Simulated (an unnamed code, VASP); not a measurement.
## HgSe: VASP beside the unnamed code

Aim: how closely do two programs agree when they are given the same cell, functional and k mesh?

Method: plane waves, with VASP 6.6.1 beside it; band structure at HSE06, spin-orbit coupling, in the unnamed code.

## (1) The structure

It takes space group F-43m (No. 216, cubic). The conventional cell has a = 6.072 Å, b = 6.072 Å, c = 6.072 Å, α = 90.00°, β = 90.00°, γ = 90.00°. Nearest to Hg lie 4 Se at 2.63 Å. Se has 4 Hg at 2.63 Å nearest. Farther neighbours and most contacts between anions are not listed.

## (2) VASP: band structure, HSE06, spin-orbit coupling

The same path points are solved in both programs, so levels can be compared one by one.

Lines of VASP's logs that name or quote its potential files are left out.

Contents of INCAR:

```
SYSTEM = HgSe
PREC = Accurate
ENCUT = 350
EDIFF = 1E-06
NELM = 100
ISMEAR = 0
SIGMA = 0.03
LREAL = .FALSE.
ALGO = Normal
LHFCALC = .TRUE.
AEXX = 0.25
GGA = PE
HFSCREEN = 0.2
LASPH = .TRUE.
LNONCOLLINEAR = .TRUE.
MAGMOM = 0 0 0 0 0 0
NBANDS = 30
GGA_COMPAT = .FALSE.
LSORBIT = .TRUE.
PRECFOCK = Fast
LORBIT = 11
LWAVE = .FALSE.
LCHARG = .FALSE.
KPAR = 4
```

Contents of POSCAR:

```
HgSe
1.0
    0.0000000000      3.0360000000      3.0360000000
    3.0360000000      0.0000000000      3.0360000000
    3.0360000000      3.0360000000      0.0000000000
Hg Se
1 1
Direct
    0.0000000000      0.0000000000      0.0000000000
    0.7500000000      0.7500000000      0.7500000000
```

Contents of KPOINTS:

```
Automatic mesh
0
Gamma
4 4 4
0 0 0
```

Contents of KPOINTS_OPT:

```
Line mode
10
Line-mode
Reciprocal
  0.00000000   0.00000000   0.00000000 GAMMA
  0.50000000   0.00000000   0.50000000 X

  0.50000000   0.00000000   0.50000000 X
  0.50000000   0.25000000   0.75000000 W

  0.50000000   0.25000000   0.75000000 W
  0.37500000   0.37500000   0.75000000 K

  0.37500000   0.37500000   0.75000000 K
  0.00000000   0.00000000   0.00000000 GAMMA

  0.00000000   0.00000000   0.00000000 GAMMA
  0.50000000   0.50000000   0.50000000 L

  0.50000000   0.50000000   0.50000000 L
  0.62500000   0.25000000   0.62500000 U

  0.62500000   0.25000000   0.62500000 U
  0.50000000   0.25000000   0.75000000 W

  0.50000000   0.25000000   0.75000000 W
  0.50000000   0.50000000   0.50000000 L

  0.50000000   0.50000000   0.50000000 L
  0.37500000   0.37500000   0.75000000 K

  0.62500000   0.25000000   0.62500000 U
  0.50000000   0.00000000   0.50000000 X
```

The projector-augmented-wave data sets are Hg and Se (PBE family, release 64).

Launch:

```
$ mpirun -np 4 vasp_ncl
```

Numbers of over 12 decimals in the logs are rounded to 6 here.

The log of the run:

```text
[banner, memory and clock lines left out]
running    4 mpi-ranks, on    1 nodes
 distrk:  each k-point on    1 cores,    4 groups
 distr:  one band on    1 cores,    1 groups

 POSCAR found type information on POSCAR HgSe
 POSCAR found :  2 types and       2 ions
 LDA part: xc-table for (Slater+PW92), standard interpolation
 found WAVECAR, reading the header
 POSCAR, INCAR and KPOINTS ok, starting setup
 FFT: planning ... GRIDC
 FFT: planning ... GRID_SOFT
 FFT: planning ... GRID
 reading WAVECAR
 the WAVECAR file was read successfully
 initial charge from wavefunction
 entering main loop
       N       E                     dE             d eps       ncg     rms          rms(c)
DAV:   1    -0.551580942812E+01   -0.55158E+01   -0.10102E+00   630   0.129E+01    0.390E+00
DAV:   2    -0.550684523354E+01    0.89642E-02   -0.13162E-01   648   0.435E+00    0.189E+00
DAV:   3    -0.550205604443E+01    0.47892E-02   -0.16902E-02   678   0.152E+00    0.112E+00
DAV:   4    -0.550129336875E+01    0.76268E-03   -0.17048E-03   672   0.376E-01    0.674E-01
DAV:   5    -0.550109714179E+01    0.19623E-03   -0.20607E-04   678   0.115E-01    0.403E-01
DAV:   6    -0.550105866925E+01    0.38473E-04   -0.55088E-05   696   0.563E-02    0.238E-01
DAV:   7    -0.550104870834E+01    0.99609E-05   -0.77107E-06   678   0.242E-02    0.140E-01
DAV:   8    -0.550104682481E+01    0.18835E-05   -0.35308E-06   696   0.145E-02    0.820E-02
DAV:   9    -0.550104846297E+01   -0.16382E-05   -0.16681E-06   678   0.901E-03    0.484E-02
DAV:  10    -0.550105095791E+01   -0.24949E-05   -0.76502E-07   562   0.583E-03    0.293E-02
DAV:  11    -0.550105492687E+01   -0.39690E-05   -0.75811E-07   504   0.495E-03    0.178E-02
DAV:  12    -0.550106206302E+01   -0.71361E-05   -0.16131E-06   496   0.565E-03    0.130E-02
DAV:  13    -0.550107744017E+01   -0.15377E-04   -0.46289E-06   668   0.875E-03    0.127E-02
DAV:  14    -0.550111285985E+01   -0.35420E-04   -0.12119E-05   704   0.143E-02    0.165E-02
[...]
DAV:  25    -0.550139040064E+01    0.12931E-04   -0.18909E-06   348   0.248E-03    0.283E-03
DAV:  26    -0.550138093565E+01    0.94650E-05   -0.14658E-06   342   0.221E-03    0.238E-03
DAV:  27    -0.550137415581E+01    0.67798E-05   -0.12182E-06   360   0.199E-03    0.204E-03
DAV:  28    -0.550136943177E+01    0.47240E-05   -0.10716E-06   342   0.182E-03    0.180E-03
DAV:  29    -0.550136626984E+01    0.31619E-05   -0.98098E-07   348   0.170E-03    0.165E-03
DAV:  30    -0.550136427527E+01    0.19946E-05   -0.92023E-07   360   0.160E-03    0.156E-03
DAV:  31    -0.550136315000E+01    0.11253E-05   -0.87582E-07   366   0.154E-03    0.150E-03
DAV:  32    -0.550136266034E+01    0.48966E-06   -0.84018E-07   336   0.149E-03
   1 F= -.55013627E+01 E0= -.55013438E+01  d E =-.376620E-04  mag=     0.0025     0.0013     0.0064
 Start KPOINTS_OPT (optional k-point list driver)
k-point batch [1-10\100]
       N       E                     dE             ncg
DAV:   1     0.312990705191E+03   -0.18751E+04      616
DAV:   2    -0.883842141574E+03   -0.11968E+04      662
DAV:   3    -0.957000607087E+03   -0.73158E+02      696
DAV:   4    -0.958204546858E+03   -0.12039E+01      684
DAV:   5    -0.958211803435E+03   -0.72566E-02      680
DAV:   6    -0.958211858489E+03   -0.55054E-04      682
DAV:   7    -0.958211859196E+03   -0.70739E-06      558
[...]
k-point batch [91-100\100]
       N       E                     dE             ncg
DAV:   1     0.203531825716E+03   -0.46571E+04      600
DAV:   2    -0.961357241862E+03   -0.11649E+04      684
DAV:   3    -0.102591771516E+04   -0.64560E+02      750
DAV:   4    -0.102681337205E+04   -0.89566E+00      690
DAV:   5    -0.102681815882E+04   -0.47868E-02      702
DAV:   6    -0.102681818818E+04   -0.29359E-04      668
DAV:   7    -0.102681818840E+04   -0.21707E-06      554
```

Parts of OUTCAR (step 2):

```text
ion  position               nearest neighbor table
   1  0.000  0.000  0.000-   2 2.63   2 2.63   2 2.63   2 2.63
   2  0.750  0.750  0.750-   1 2.63   1 2.63   1 2.63   1 2.63

  LATTYP: Found a face centered cubic cell.
 ALAT       =     6.0720000000

 Subroutine GETGRP returns: Found 24 space group operations
 (whereof 24 operations were pure point group operations)

The static configuration has the point symmetry T_d .

 Found     10 irreducible k-points:

   k-points           NKPTS =     10   k-points in BZ     NKDIM =     64   number of bands    NBANDS=     30

   dimension x,y,z NGX =    28 NGY =   28 NGZ =   28
   dimension x,y,z NGXF=    56 NGYF=   56 NGZF=   56

   ENCUT  =  350.0 eV  25.72 Ry    5.07 a.u.   6.55  6.55  6.55*2*pi/ulx,y,z

   NELECT =      18.0000    total number of electrons

 k-points in reciprocal lattice and weights: Automatic mesh
   0.00000000  0.00000000  0.00000000       0.016
   0.25000000  0.00000000  0.00000000       0.062
  -0.25000000  0.00000000  0.00000000       0.062
   0.50000000  0.00000000  0.00000000       0.062
   0.25000000  0.25000000  0.00000000       0.094
   0.50000000  0.25000000  0.00000000       0.188
   0.50000000 -0.25000000  0.00000000       0.188
  -0.25000000  0.25000000  0.00000000       0.188
   0.50000000  0.50000000  0.00000000       0.047
  -0.25000000  0.50000000  0.25000000       0.094

  exchange ACFDT corr.  =         0.00000000  see jH, gK, PRB 81, 115126

 average (electrostatic) potential at core
       1 -36.0038       2 -52.7715

 E-fermi :   1.3763

 k-point     1 :       0.0000    0.0000    0.0000
  band No.  band energies     occupation
    ...
     14       1.0485      1.00000
     15       1.0837      1.00000
     16       1.0847      1.00000
     17       1.3266      0.99043
     18       1.3284      0.98803
     19       1.4243      0.01191
     20       1.4260      0.00963
     21       6.7991      0.00000
     22       6.8029      0.00000
     23       8.0649      0.00000
    ...

 k-point     2 :       0.2500    0.0000    0.0000
  band No.  band energies     occupation
    ...
     14      -2.1476      1.00000
     15       0.5590      1.00000
     16       0.5730      1.00000
     17       0.7381      1.00000
     18       0.8669      1.00000
     19       3.1216      0.00000
     20       3.1291      0.00000
     21       7.4125      0.00000
     22       7.4239      0.00000
     23       8.0814      0.00000
    ...

 k-point     3 :      -0.2500    0.0000    0.0000
  band No.  band energies     occupation
    ...
     14      -2.1477      1.00000
     15       0.5592      1.00000
     16       0.5729      1.00000
     17       0.7280      1.00000
     18       0.8769      1.00000
     19       3.1215      0.00000
     20       3.1291      0.00000
     21       7.4124      0.00000
     22       7.4237      0.00000
     23       8.0815      0.00000
    ...

  energy-cutoff  :      350.00
  volume of cell :       55.97
      direct lattice vectors                 reciprocal lattice vectors
     0.000000000  3.036000000  3.036000000    -0.164690382  0.164690382  0.164690382
     3.036000000  0.000000000  3.036000000     0.164690382 -0.164690382  0.164690382
     3.036000000  3.036000000  0.000000000     0.164690382  0.164690382 -0.164690382

 POSITION                                       TOTAL-FORCE (eV/Angst)
 -----------------------------------------------------------------------------------
      0.00000      0.00000      0.00000         0.000000      0.000000      0.000000
      4.55400      4.55400      4.55400         0.000000     -0.000000     -0.000000
 -----------------------------------------------------------------------------------
    total drift:                               -0.000451     -0.000270     -0.000362

  FREE ENERGIE OF THE ION-ELECTRON SYSTEM (eV)
  ---------------------------------------------------
  free  energy   TOTEN  =        -5.5013626603 eV

  energy  without entropy=       -5.5013249983  energy(sigma->0) =       -5.50134383

 Spin-Orbit-Coupling matrix elements
 Ion:    1  E_soc:     -0.5554476
 Ion:    2  E_soc:     -0.0454170

 total charge
# of ion       s       p       d       tot
------------------------------------------
    1        0.667   0.429   9.426  10.522
    2        1.466   2.378   0.034   3.878
--------------------------------------------------
tot          2.133   2.807   9.460  14.400

 magnetization (x)
# of ion       s       p       d       tot
------------------------------------------
    1        0.000  -0.000   0.000  -0.000
    2       -0.000   0.000  -0.000   0.000
--------------------------------------------------
tot         -0.000   0.000  -0.000   0.000

 magnetization (y)
# of ion       s       p       d       tot
------------------------------------------
    1       -0.000   0.000   0.000   0.000
    2        0.000   0.000  -0.000   0.000
--------------------------------------------------
tot         -0.000   0.000  -0.000   0.000

 magnetization (z)
# of ion       s       p       d       tot
------------------------------------------
    1        0.000  -0.000   0.000  -0.000
    2        0.000   0.000   0.000   0.000
--------------------------------------------------
tot          0.000  -0.000   0.000  -0.000

[... 3 further parts left out ...]
```

[end of part 1 of 2]

[Lines on the potential files, build, host, timing and source positions are cut from VASP's logs without a mark.]

[Logs are printed without paths, hosts, clocks, repeated set-up lines and the standing remarks that a program may print on its own settings, such as how far it seeks lower states.]

[Hosts, paths, dates, database ids (printed as entryN), source tags and the programs' standing remarks are cut or masked in the printed files.]
